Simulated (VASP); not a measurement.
# ZrOs (Pm-3m) in VASP: notebook, part 2 of 2

VASP 6.6.1.

## Step 4: Single point, PBE

This run uses another cell than the first one, of 17.68 Å³/atom, 0.909 times its volume.

File INCAR:

```
PREC = Accurate
ENCUT = 520
EDIFF = 1E-6
ISMEAR = 0
SIGMA = 0.1
LREAL = False
LASPH = True
NELM = 100
ALGO = Normal
ISIF = 2
LWAVE = False
LCHARG = False
GGA = PE
NBANDS = 17
```

File KPOINTS:

```
regular mesh
0
Gamma
  14 14 14
```

File POSCAR:

```
ZrOs
1.0
    3.2822303332      0.0000000000      0.0000000000
    0.0000000000      3.2822303332      0.0000000000
    0.0000000000      0.0000000000      3.2822303332
Zr Os
1 1
Direct
    0.5000000000      0.5000000000      0.5000000000
    0.0000000000      0.0000000000      0.0000000000
```

Potentials or basis: VASP PAW PBE potentials, release 64 (Zr_sv, Os).

Started as:

```
> cat potpaw_PBE.64/Zr_sv/POTCAR potpaw_PBE.64/Os/POTCAR > POTCAR
> mpirun -np 1 vasp_std > vasp.out
```

OUTCAR:

```text
PREC = Accurate
   ENCUT = 520
   EDIFF = 1E-6
   ISMEAR = 0
   LREAL = False
   LASPH = True
   NELM = 100
   ISIF = 2
   GGA = PE

 ion  position               nearest neighbor table
   1  0.500  0.500  0.500-   2 2.84   2 2.84   2 2.84   2 2.84   2 2.84   2 2.84   2 2.84   2 2.84

   2  0.000  0.000  0.000-   1 2.84   1 2.84   1 2.84   1 2.84   1 2.84   1 2.84   1 2.84   1 2.84

  LATTYP: Found a simple cubic cell.
 ALAT       =     3.2822303332

  Lattice vectors:

 A1 = (   3.2822303332,   0.0000000000,   0.0000000000)
 A2 = (   0.0000000000,   3.2822303332,   0.0000000000)
 A3 = (   0.0000000000,   0.0000000000,   3.2822303332)

Analysis of symmetry for initial positions (statically):
=====================================================================
 Subroutine PRICEL returns:
 Original cell was already a primitive cell.

 Routine SETGRP: Setting up the symmetry group for a
 simple cubic supercell.

 Subroutine GETGRP returns: Found 48 space group operations
 (whereof 48 operations were pure point group operations)
 out of a pool of 48 trial point group operations.

The static configuration has the point symmetry O_h .

Analysis of symmetry for dynamics (positions and initial velocities):
=====================================================================
 Subroutine PRICEL returns:
 Original cell was already a primitive cell.

 Routine SETGRP: Setting up the symmetry group for a
 simple cubic supercell.

 Subroutine GETGRP returns: Found 48 space group operations
 (whereof 48 operations were pure point group operations)
 out of a pool of 48 trial point group operations.

The dynamic configuration has the point symmetry O_h .

 Subroutine INISYM returns: Found 48 space group operations
 (whereof 48 operations are pure point group operations),
 and found     1 'primitive' translations

----------------------------------------------------------------------------------------

[... 112 lines left out ...]
     AMIX_MAG =   1.60;   BMIX_MAG =  1.00
  volume/ion in A,a.u.               =      17.68       119.31
  Fermi-wavevector in a.u.,A,eV,Ry     =   1.353887  2.558476 24.939618  1.833010
  Thomas-Fermi vector in A             =   2.481105
   LORBIT       =      0    0 simple, 1 ext, 2 COOP (PROOUT), +10 PAW based schemes
   GGA     = PE    functional components
   LHFCALC =     F    Hartree Fock is set to
   AEXX    =    0.0000 exact exchange contribution
   IVDW    =     0    specifies the selected vdW correction
   LEPSILON=     F    determine dielectric tensor
   LRPA    =     F    only Hartree local field effects (RPA)
 non-spin polarized calculation
 Gauss-broadening in eV      SIGMA  =   0.10
  energy-cutoff  :      520.00
  volume of cell :       35.36
 maximum number of plane-waves:       969
   NGX = 13   NGY = 13   NGZ = 13

 number of electron      20.0000000 magnetization

 Free energy of the ion-electron system (eV)
  ---------------------------------------------------
  ext. energy  EPLUGINS =         0.00000000
  ---------------------------------------------------
  free energy    TOTEN  =       -20.90511131 eV

  energy without entropy =      -20.90369845  energy(sigma->0) =      -20.90440488

 E-fermi :   9.6122     XC(G=0): -12.5501

 val. band max:        9.5971441700   @ k =   0.5000   0.1429   0.0000
 cond. band min:       9.6662653174   @ k =   0.4286   0.1429   0.0000
 fundamental gap:      0.0691211474
 Fermi energy:         9.6121741716

 k-point     1 :       0.0000    0.0000    0.0000
  band No.  band energies     occupation
      1     -39.2025      2.00000
      2     -17.0626      2.00000
      3     -17.0626      2.00000
      4     -17.0626      2.00000
      5       1.7189      2.00000
      6       4.5640      2.00000
[... 457 lines left out ...]
      4     -17.0291      2.00000
      5       4.2312      2.00000
      6       5.5743      2.00000
[... 9 lines left out ...]
     16      15.4894      0.00000
     17      20.5406      0.00000

 [... further k-points ...]

------------------------ aborting loop because EDIFF is reached ----------------------------------------

  FORCE on cell =-STRESS in cart. coord.  units (eV):
  Direction    XX          YY          ZZ          XY          YZ          ZX
  --------------------------------------------------------------------------------------
  -------------------------------------------------------------------------------------
  Total       -0.0205312     -0.0205312     -0.0205312      0.0000000      0.0000000     -0.0000000
  in kB       -0.9302871     -0.9302871     -0.9302871      0.0000000      0.0000000     -0.0000000
  external PRESSURE =      -0.9302871 kB  Pullay stress =       0.0000000 kB

 VOLUME and BASIS-vectors are now :
 -----------------------------------------------------------------------------
  energy-cutoff  :      520.00
  volume of cell :       35.36
      direct lattice vectors                 reciprocal lattice vectors
     3.282230333  0.000000000  0.000000000     0.304670879  0.000000000  0.000000000
     0.000000000  3.282230333  0.000000000     0.000000000  0.304670879  0.000000000
     0.000000000  0.000000000  3.282230333     0.000000000  0.000000000  0.304670879

 POSITION                                       TOTAL-FORCE (eV/Angst)
 -----------------------------------------------------------------------------------
      1.64112      1.64112      1.64112         0.000000      0.000000      0.000000
      0.00000      0.00000      0.00000         0.000000      0.000000      0.000000
 -----------------------------------------------------------------------------------
    total drift:                                0.000000     -0.000000     -0.000000

  FREE ENERGIE OF THE ION-ELECTRON SYSTEM (eV)
  ---------------------------------------------------
  free  energy   TOTEN  =       -20.9051113118 eV

  energy  without entropy=      -20.9036984531  energy(sigma->0) =      -20.90440488
```

stdout:

```text
POSCAR found type information on POSCAR ZrOs
 POSCAR found :  2 types and       2 ions
 scaLAPACK will be used
 LDA part: xc-table for (Slater+PW92), standard interpolation
 POSCAR, INCAR and KPOINTS ok, starting setup
 FFT: planning ... GRIDC
 FFT: planning ... GRID_SOFT
 FFT: planning ... GRID
 WAVECAR not read
 entering main loop
```

It took 26 s on 1 thread of Intel Xeon Platinum 8488C (Sapphire Rapids), shared host; peak memory 0.19 GiB.

What came out:

```yaml
Free_energy: -20.9051 eV
Pressure: -0.1 GPa
Band_gap_on_the_k_mesh: none (metal or under the smearing width)
```

## Step 5: Overview

| cell | k mesh | gap on the mesh (eV) | pressure (GPa) |
| --- | --- | --- | --- |
| Pm-3m, 19.45 Å³/atom | 14 × 14 × 14 | none | -16.4 |
| Pm-3m, 17.37 Å³/atom | 6 × 6 × 6 | none | 4.0 |
| Pm-3m, 17.68 Å³/atom | 14 × 14 × 14 | none | -0.1 |

Alike in all rows: task single point; level PBE; potentials or basis VASP PAW PBE potentials, release 64 (Zr_sv, Os); no spin polarisation; cutoff (eV) 520; smearing gaussian 0.1 eV.

Every run on the cell as given and a fine mesh finds a metal.

Caveats: so large a pressure means that the cell lies far from this level's equilibrium, or that cutoff or potentials fall short (some runs).

Total energies depend on the potentials used, so only differences within one code and one set of settings carry meaning.
